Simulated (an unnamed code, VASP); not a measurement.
# H23C11 (amorphous polyisobutylene at 460 K) in two plane-wave programs

Aim: how closely do two programs agree when they are given the same cell, functional and k mesh? Of the first pair: The structure shown is the start of the unnamed-code relaxation below; VASP solves that cell, so the two are compared at the walk's first step.

Main program and level: unnamed code; plane waves, with VASP 6.6.1 beside it; LDA.

## Step 1: Set-up

The cell holds 136 atoms: 44 C and 92 H. Cell: a = 10.444 Å, b = 10.510 Å, c = 10.438 Å, α = 89.2°, β = 93.4°, γ = 93.2°. As first built, before any earlier steps moved the atoms or strained the cell (in the runner's words): 2 polyisobutylene chains of 5 units placed at random, at 0.803 g/cm^3; overlaps pushed apart, then 20 ps at 800 K with MMFF94 bonds, angles, torsions, charges and radii (Halgren, J. Comput. Chem. 17, 490 (1996)) in harmonic and 12-6 forms; charges of ions scaled by 0.8. Snapshot after 30 ps at 460 K and fixed volume.

## Step 2: unnamed code: relaxation, LDA

The unnamed code runs on its default PAW (the set named soft_2) files.

The two programs are compared at the cell with which this relaxation starts, whose forces are those of its first step.

Contents of input.yaml:

```yaml
crystal:
  lattice:
    - [10.4357, -0.29532, -0.30777]
    - [-0.29532, 10.5056, 0.07115]
    - [-0.30777, 0.07115, 10.43336]
  atoms:
    - { symbol: C, position: [0.78476, 0.66019, 0.96458] }
    - { symbol: C, position: [0.91509, 0.73605, 0.97441] }
    - { symbol: C, position: [0.98951, 0.73387, 0.1084] }
    - { symbol: C, position: [0.9035, 0.78745, 0.20882] }
    - { symbol: C, position: [0.11046, 0.82482, 0.10344] }
    - { symbol: C, position: [0.02034, 0.59723, 0.15705] }
    - { symbol: C, position: [0.11753, 0.51087, 0.09738] }
    - { symbol: C, position: [0.08943, 0.49082, 0.95133] }
    - { symbol: C, position: [0.25844, 0.56567, 0.11551] }
    - { symbol: C, position: [0.11827, 0.38016, 0.17272] }
    - { symbol: C, position: [0.99525, 0.29268, 0.19745] }
    - { symbol: C, position: [0.90645, 0.27816, 0.07401] }
    - { symbol: C, position: [0.04505, 0.15892, 0.23001] }
    - { symbol: C, position: [0.93195, 0.342, 0.3194] }
    - { symbol: C, position: [0.78951, 0.30828, 0.34871] }
    - { symbol: C, position: [0.69493, 0.36764, 0.24744] }
    - { symbol: C, position: [0.75668, 0.16292, 0.35371] }
    - { symbol: C, position: [0.75864, 0.37215, 0.47754] }
    - { symbol: C, position: [0.84278, 0.36763, 0.60607] }
    - { symbol: C, position: [0.96309, 0.46152, 0.60722] }
    - { symbol: C, position: [0.88411, 0.23288, 0.64314] }
    - { symbol: C, position: [0.75688, 0.41093, 0.71165] }
    - { symbol: H, position: [0.73789, 0.6669, 0.86497] }
    - { symbol: H, position: [0.71575, 0.69626, 0.03246] }
    - { symbol: H, position: [0.79425, 0.55574, 0.98627] }
    - { symbol: H, position: [0.89983, 0.83952, 0.94998] }
    - { symbol: H, position: [0.97823, 0.70334, 0.89919] }
    - { symbol: H, position: [0.95954, 0.80318, 0.30333] }
    - { symbol: H, position: [0.81805, 0.72094, 0.22724] }
    - { symbol: H, position: [0.86637, 0.88166, 0.17522] }
[... 100 atom lines left out ...]
    - { symbol: H, position: [0.79616, 0.72678, 0.64646] }
    - { symbol: H, position: [0.76678, 0.65896, 0.48713] }
    - { symbol: H, position: [0.84288, 0.8179, 0.5054] }
    - { symbol: H, position: [0.67021, 0.91951, 0.70932] }
    - { symbol: H, position: [0.56287, 0.99408, 0.59117] }
    - { symbol: H, position: [0.73272, 0.99399, 0.56603] }
kpoints:
  mp_grid: { grid: [1, 1, 1] }
hamiltonian:
  xc: lda
scf:
  occupations: { method: fixed }
output:
  forces: true
  eigenvalues: true
  stress: true
relax:
  f_tol: 0.05
  max_steps: 70
```

Run with:

```sh
$ dft run input.yaml --threads 4 --pin off --max-ram 8192MiB --backend cpu --events-out ev --progress --plain --runs-dir out
```

Numbers of over 12 decimals in the logs are rounded to 6 here.

The log of the run:

```text
Warning: output.stress: scf.convergence.dr2_threshold = 1e-7 eV (the SCF's general default) is looser than the 1.08e-8 eV advised for a printed stress (1e-10 eV for each atom of the cell: 136, of which 108 are counted). What an SCF threshold leaves in a stress goes as its square root, and in the free energy as the threshold itself, and one threshold admits the most on a small cell: [figures from the program's tests c [...]
Engine: dft, x86_64-unknown-linux-gnu
Pseudopotentials: kind: paw
Pseudopotential: C, paw, valence charge 4, recommended cutoff 420 eV (normal), C.paw
Pseudopotential: H, paw, valence charge 1, recommended cutoff 420 eV (normal), H.paw
Functional definition: SPW92
  exchange = slater_x
  correlation = pw_c
Crystal: 136 atoms, lattice volume = 1141.899 Å³
Basis set: ecut = 420 eV, 22309 PW (Γ)
Bands: 270, of which v1, the nominal top of the filled ones, is band 134 counted from 1 (133 counted from 0)
Symmetry: 1 space group operations
Space group: P1 (ITA 1), of the structure as read, at distance tolerance 1.0e-4 Å
k-points: 1
Non-local potential: C, projectors of the file, l = 0: 2, l = 1: 2, l = 2: 1
Non-local potential: H, projectors of the file, l = 0: 2, l = 1: 1
PAW form: soft (Blöchl's): semilocal exchange-correlation on the pseudo side does not see the compensation charge
PAW frozen core: C, regenerated for the run's functional, and the local potential with it (the file was generated under x = pbe(κ = 0.804, μ = 0.219515), c = pbe(β = 0.066725))
PAW one-centre angular grid: C, 110 points (default); XC on 64 Gauss nodes
PAW one-centre angular grid: H, 110 points (default); XC on 64 Gauss nodes
Initial density: superposition of atomic densities (neutral atoms: chi_scale 0, normalization atom), corrected by the library's trained network
Initial wavefunctions: pseudopotential atomic-orbital guess
Functional: x = slater, c = lda
SCF iter   1: F=—  HF=-12144.470861 eV  |F-HF|=—  |Δ(HF+E_count)|=         —  Δρ=8.71e-3  dr2=5.67e-1  ethr=1.77e-3  ⟨swp⟩=4.0  Hψ=917  notcnv=0  defer=130
preconditioner: auto → Resta (q_TF=auto, 2.143 Å⁻¹)  ε∞=2.4  [insulator: Δε(μ)=4.991 eV  Ē_g=15.127 eV  n_scr=184 (ndim 8)  ℏωp=18.0 eV  f_vac=0.174  ε∞_Penn≈2.4]
SCF iter   2: F=—  HF=-12144.324037 eV  |F-HF|=—  |Δ(HF+E_count)|=   1.47e-1  Δρ=3.99e-3  dr2=1.19e-1  ethr=2.12e-4  ⟨swp⟩=2.0  Hψ=313  notcnv=0  defer=134
SCF iter   3: F=—  HF=-12144.292781 eV  |F-HF|=—  |Δ(HF+E_count)|=   3.13e-2  Δρ=9.56e-4  dr2=9.41e-3  ethr=4.45e-5  ⟨swp⟩=2.0  Hψ=245  notcnv=0  defer=134
SCF iter   4: F=—  HF=-12144.292443 eV  |F-HF|=—  |Δ(HF+E_count)|=   3.38e-4  Δρ=2.24e-4  dr2=5.46e-4  ethr=3.51e-6  ⟨swp⟩=2.0  Hψ=406  notcnv=0  defer=134
SCF iter   5: F=—  HF=-12144.292832 eV  |F-HF|=—  |Δ(HF+E_count)|=   3.89e-4  Δρ=7.31e-5  dr2=9.48e-5  ethr=2.04e-7  ⟨swp⟩=2.0  Hψ=249  notcnv=0  defer=134
SCF iter   6: F=-12144.292893 eV  HF=-12144.292879 eV  |F-HF|=1.42e-5  |Δ(HF+E_count)|=   4.75e-5  Δρ=1.91e-5  dr2=9.05e-6  ethr=2.33e-8  ⟨swp⟩=17.0  Hψ=1889  notcnv=0
SCF 1 converged in 6 iterations: F = -12144.292893 eV  dr2 = 9.05e-6
  greatest PAW one-centre occupation: 0.647 electrons in one spin orbital (limit 2), on the C atom at site 88 (counted from 0), in its partial waves of l = 0
relax step   1: F+E_penalty+E_count = -12144.29289340 eV  Δ(F+E_penalty+E_count) = +0.000e0 eV  max|allowed force component| = 6.385e-1 eV/Å  Δτ_max = 0.0000 Å  (6 SCF iters, dr2 threshold 6.25e-5 eV, accepted)
Initial density: handed on by an earlier stage of this run
Initial wavefunctions: those handed on with the density
iter 1 solved again at ethr=6.19e-4 eV; its pass at ethr=3.10e-3 eV (dr2=1.66e0 eV) is discarded
SCF iter   1: F=—  HF=-12145.820173 eV  |F-HF|=—  |Δ(HF+E_count)|=         —  Δρ=1.43e-2  dr2=1.75e0  ethr=6.19e-4  ⟨swp⟩=1.0  Hψ=943  notcnv=0  defer=128
preconditioner: auto → Resta (q_TF=auto, 2.143 Å⁻¹)  ε∞=2.4  [insulator: Δε(μ)=5.291 eV  Ē_g=15.440 eV  n_scr=184 (ndim 8)  ℏωp=18.0 eV  f_vac=0.191  ε∞_Penn≈2.4]
[...]
- { symbol: H, position: [0.870983, 0.876724, 0.176446] }
    - { symbol: H, position: [0.171646, 0.812021, 0.195113] }
    - { symbol: H, position: [0.167226, 0.801230, 0.024222] }
    - { symbol: H, position: [0.082322, 0.919994, 0.097196] }
    - { symbol: H, position: [0.924517, 0.542357, 0.154108] }
    - { symbol: H, position: [0.048875, 0.604862, 0.259483] }
    - { symbol: H, position: [0.142142, 0.412439, 0.921746] }
    - { symbol: H, position: [0.119791, 0.577556, 0.900047] }
    - { symbol: H, position: [0.985658, 0.470269, 0.926184] }
    - { symbol: H, position: [0.276646, 0.588403, 0.219037] }
    - { symbol: H, position: [0.318254, 0.492848, 0.089721] }
    - { symbol: H, position: [0.271185, 0.650639, 0.058984] }
    - { symbol: H, position: [0.163528, 0.400263, 0.266727] }
    - { symbol: H, position: [0.179192, 0.324199, 0.119984] }
    - { symbol: H, position: [0.857706, 0.371913, 0.047131] }
    - { symbol: H, position: [0.829087, 0.207652, 0.085495] }
    - { symbol: H, position: [0.961079, 0.256860, 0.993923] }
    - { symbol: H, position: [0.964601, 0.096112, 0.252425] }
    - { symbol: H, position: [0.116227, 0.168935, 0.305506] }
    - { symbol: H, position: [0.085760, 0.127155, 0.141026] }
    - { symbol: H, position: [0.995392, 0.312332, 0.397721] }
    - { symbol: H, position: [0.942163, 0.448659, 0.318699] }
    - { symbol: H, position: [0.722406, 0.466610, 0.231842] }
    - { symbol: H, position: [0.692299, 0.315153, 0.157944] }
[...]
- { symbol: C, position: [0.606739, 0.944663, 0.971884] }
    - { symbol: C, position: [0.584786, 0.085294, 0.969806] }
    - { symbol: C, position: [0.444563, 0.122133, 0.958497] }
    - { symbol: C, position: [0.447174, 0.265927, 0.969498] }
    - { symbol: C, position: [0.376973, 0.063260, 0.071905] }
    - { symbol: C, position: [0.386392, 0.071451, 0.829331] }
    - { symbol: C, position: [0.258590, 0.111919, 0.767136] }
    - { symbol: C, position: [0.151562, 0.098846, 0.859878] }
    - { symbol: C, position: [0.267338, 0.249911, 0.719857] }
    - { symbol: C, position: [0.222257, 0.036511, 0.642837] }
    - { symbol: C, position: [0.215859, 0.890203, 0.628323] }
    - { symbol: C, position: [0.130382, 0.863942, 0.507480] }
    - { symbol: C, position: [0.152200, 0.824801, 0.740254] }
    - { symbol: C, position: [0.352589, 0.849405, 0.611174] }
    - { symbol: C, position: [0.388679, 0.714867, 0.578763] }
    - { symbol: C, position: [0.338716, 0.613821, 0.672046] }
    - { symbol: C, position: [0.342188, 0.673400, 0.444061] }
    - { symbol: C, position: [0.536097, 0.711694, 0.594822] }
    - { symbol: C, position: [0.630900, 0.808296, 0.533626] }
    - { symbol: C, position: [0.599116, 0.833935, 0.392297] }
    - { symbol: C, position: [0.760463, 0.748999, 0.545907] }
    - { symbol: C, position: [0.647564, 0.934093, 0.604267] }
[...]
- { symbol: H, position: [0.511086, 0.886489, 0.375890] }
    - { symbol: H, position: [0.586030, 0.744687, 0.337524] }
    - { symbol: H, position: [0.788794, 0.726932, 0.647171] }
    - { symbol: H, position: [0.758360, 0.659400, 0.491731] }
    - { symbol: H, position: [0.836098, 0.814299, 0.508102] }
    - { symbol: H, position: [0.670147, 0.918634, 0.707834] }
    - { symbol: H, position: [0.562287, 0.991129, 0.594167] }
    - { symbol: H, position: [0.728303, 0.992083, 0.565923] }
```

Run time: 27 s. Hardware: 4 threads of Intel Xeon Platinum 8259CL at 2.50GHz (Skylake/Cascade Lake), shared host; peak memory 1.2 GiB.

## Step 3: VASP: single point, LDA, start cell, pair 1

The same cell, functional (in two slightly different forms) and mesh now go to VASP, with its own data sets.

Lines of VASP's logs that name or quote its potential files are left out.

Contents of INCAR:

```
SYSTEM = H23C11
PREC = Accurate
ENCUT = 520
EDIFF = 1E-06
NELM = 120
ISMEAR = 0
SIGMA = 0.01
LREAL = Auto
ALGO = Normal
GGA = CA
NBANDS = 229
LORBIT = 11
LWAVE = .FALSE.
LCHARG = .FALSE.
ISIF = 2
LASPH = .TRUE.
GGA_COMPAT = .FALSE.
EFERMI = MIDGAP
```

Contents of POSCAR:

```
H23C11
1.0
   10.4357000000     -0.2953200000     -0.3077700000
   -0.2953200000     10.5056000000      0.0711500000
   -0.3077700000      0.0711500000     10.4333600000
C H
44 92
Direct
    0.7847617611      0.6601932001      0.9645841207
    0.9150860419      0.7360468670      0.9744096146
    0.9895058547      0.7338665620      0.1083951489
    0.9034966951      0.7874526706      0.2088245704
    0.1104594787      0.8248230707      0.1034383892
    0.0203444718      0.5972275698      0.1570509094
    0.1175331864      0.5108685985      0.0973823282
    0.0894276146      0.4908165557      0.9513331792
    0.2584402818      0.5656701004      0.1155133857
    0.1182697620      0.3801628073      0.1727201305
    0.9952474303      0.2926789324      0.1974515588
    0.9064484755      0.2781589304      0.0740113098
    0.0450493546      0.1589189476      0.2300081428
    0.9319451467      0.3419982573      0.3193977378
    0.7895075770      0.3082781009      0.3487134308
    0.6949344115      0.3676441833      0.2474391836
    0.7566790674      0.1629222458      0.3537107124
    0.7586433978      0.3721506486      0.4775363986
    0.8427798687      0.3676294560      0.6060679900
    0.9630863435      0.4615171689      0.6072226145
    0.8841106727      0.2328792264      0.6431421311
    0.7568808209      0.4109320839      0.7116506468
    0.6132934879      0.9446132695      0.9766502932
    0.5909686785      0.0879540891      0.9727953887
    0.4480283562      0.1252332819      0.9608006758
    0.4499124039      0.2717333477      0.9718379997
    0.3791780304      0.0649409724      0.0763875753
    0.3892307369      0.0732810481      0.8290406540
    0.2595910863      0.1156819073      0.7653491858
    0.1511302830      0.1026986207      0.8604520845
[... 100 atom lines left out ...]
    0.7961604844      0.7267768296      0.6464575305
    0.7667840881      0.6589616339      0.4871305139
    0.8428845292      0.8179029703      0.5054000605
    0.6702142285      0.9195057716      0.7093159823
    0.5628674034      0.9940759356      0.5911715112
    0.7327204336      0.9939854949      0.5660292849
```

Contents of KPOINTS:

```
Automatic mesh
0
Gamma
1 1 1
0 0 0
```

PAW data sets: C and H (LDA family, release 64).

Run with:

```sh
$ export OMP_NUM_THREADS=3
$ mpirun -np 1 vasp_gam
```

The log of the run:

```text
[banner, memory and clock lines left out]
running    1 mpi-ranks, on    1 nodes
[...]
Offloading initialized ...    1 GPUs detected
[...]
LDA part: xc-table for (Slater(with rela. corr.)+CA(PZ))
 , standard interpolation
 POSCAR, INCAR and KPOINTS ok, starting setup
[...]
entering main loop
       N       E                     dE             d eps       ncg     rms          rms(c)
DAV:   1     0.142661888996E+04    0.14266E+04   -0.13262E+05   466   0.107E+03
DAV:   2    -0.662634992179E+03   -0.20893E+04   -0.19613E+04   583   0.244E+02
DAV:   3    -0.854345580802E+03   -0.19171E+03   -0.18997E+03   588   0.732E+01
DAV:   4    -0.859408395243E+03   -0.50628E+01   -0.50495E+01   596   0.137E+01
[...]
DAV:  16    -0.782197648161E+03   -0.10959E-04   -0.24722E-05   580   0.182E-02    0.117E-02
DAV:  17    -0.782197650856E+03   -0.26947E-05   -0.31771E-05   588   0.146E-02    0.514E-03
DAV:  18    -0.782197651451E+03   -0.59505E-06   -0.70684E-06   564   0.591E-03
   1 F= -.78219765E+03 E0= -.78219765E+03  d E =0.000000E+00
```

OUTCAR, selected parts (step 3):

```text
  FREE ENERGIE OF THE ION-ELECTRON SYSTEM (eV)
  ---------------------------------------------------
  free  energy   TOTEN  =      -782.1976514509 eV

  energy  without entropy=     -782.1976514509  energy(sigma->0) =     -782.19765145
```

The run ends at a pressure of -5.79 GPa, with forces up to 0.61 eV/Å.

[end of part 1 of 2]

[Lines on the potential files, build, host, timing and source positions are cut from VASP's logs without a mark.]

[Logs are printed without paths, hosts, clocks, repeated set-up lines and the standing remarks that a program may print on its own settings, such as how far it seeks lower states.]

[Hosts, paths, dates, database ids (printed as entryN), source tags and the programs' standing remarks are cut or masked in the printed files.]

[VASP runs that did not converge can be left out without a line of their own.]

[The MMFF94 radii named for the starting cell were scaled by 0.96; in molecules described by MMFF94, hydrogen bound to N, O or S took a small fixed 12-6 site in their place.]
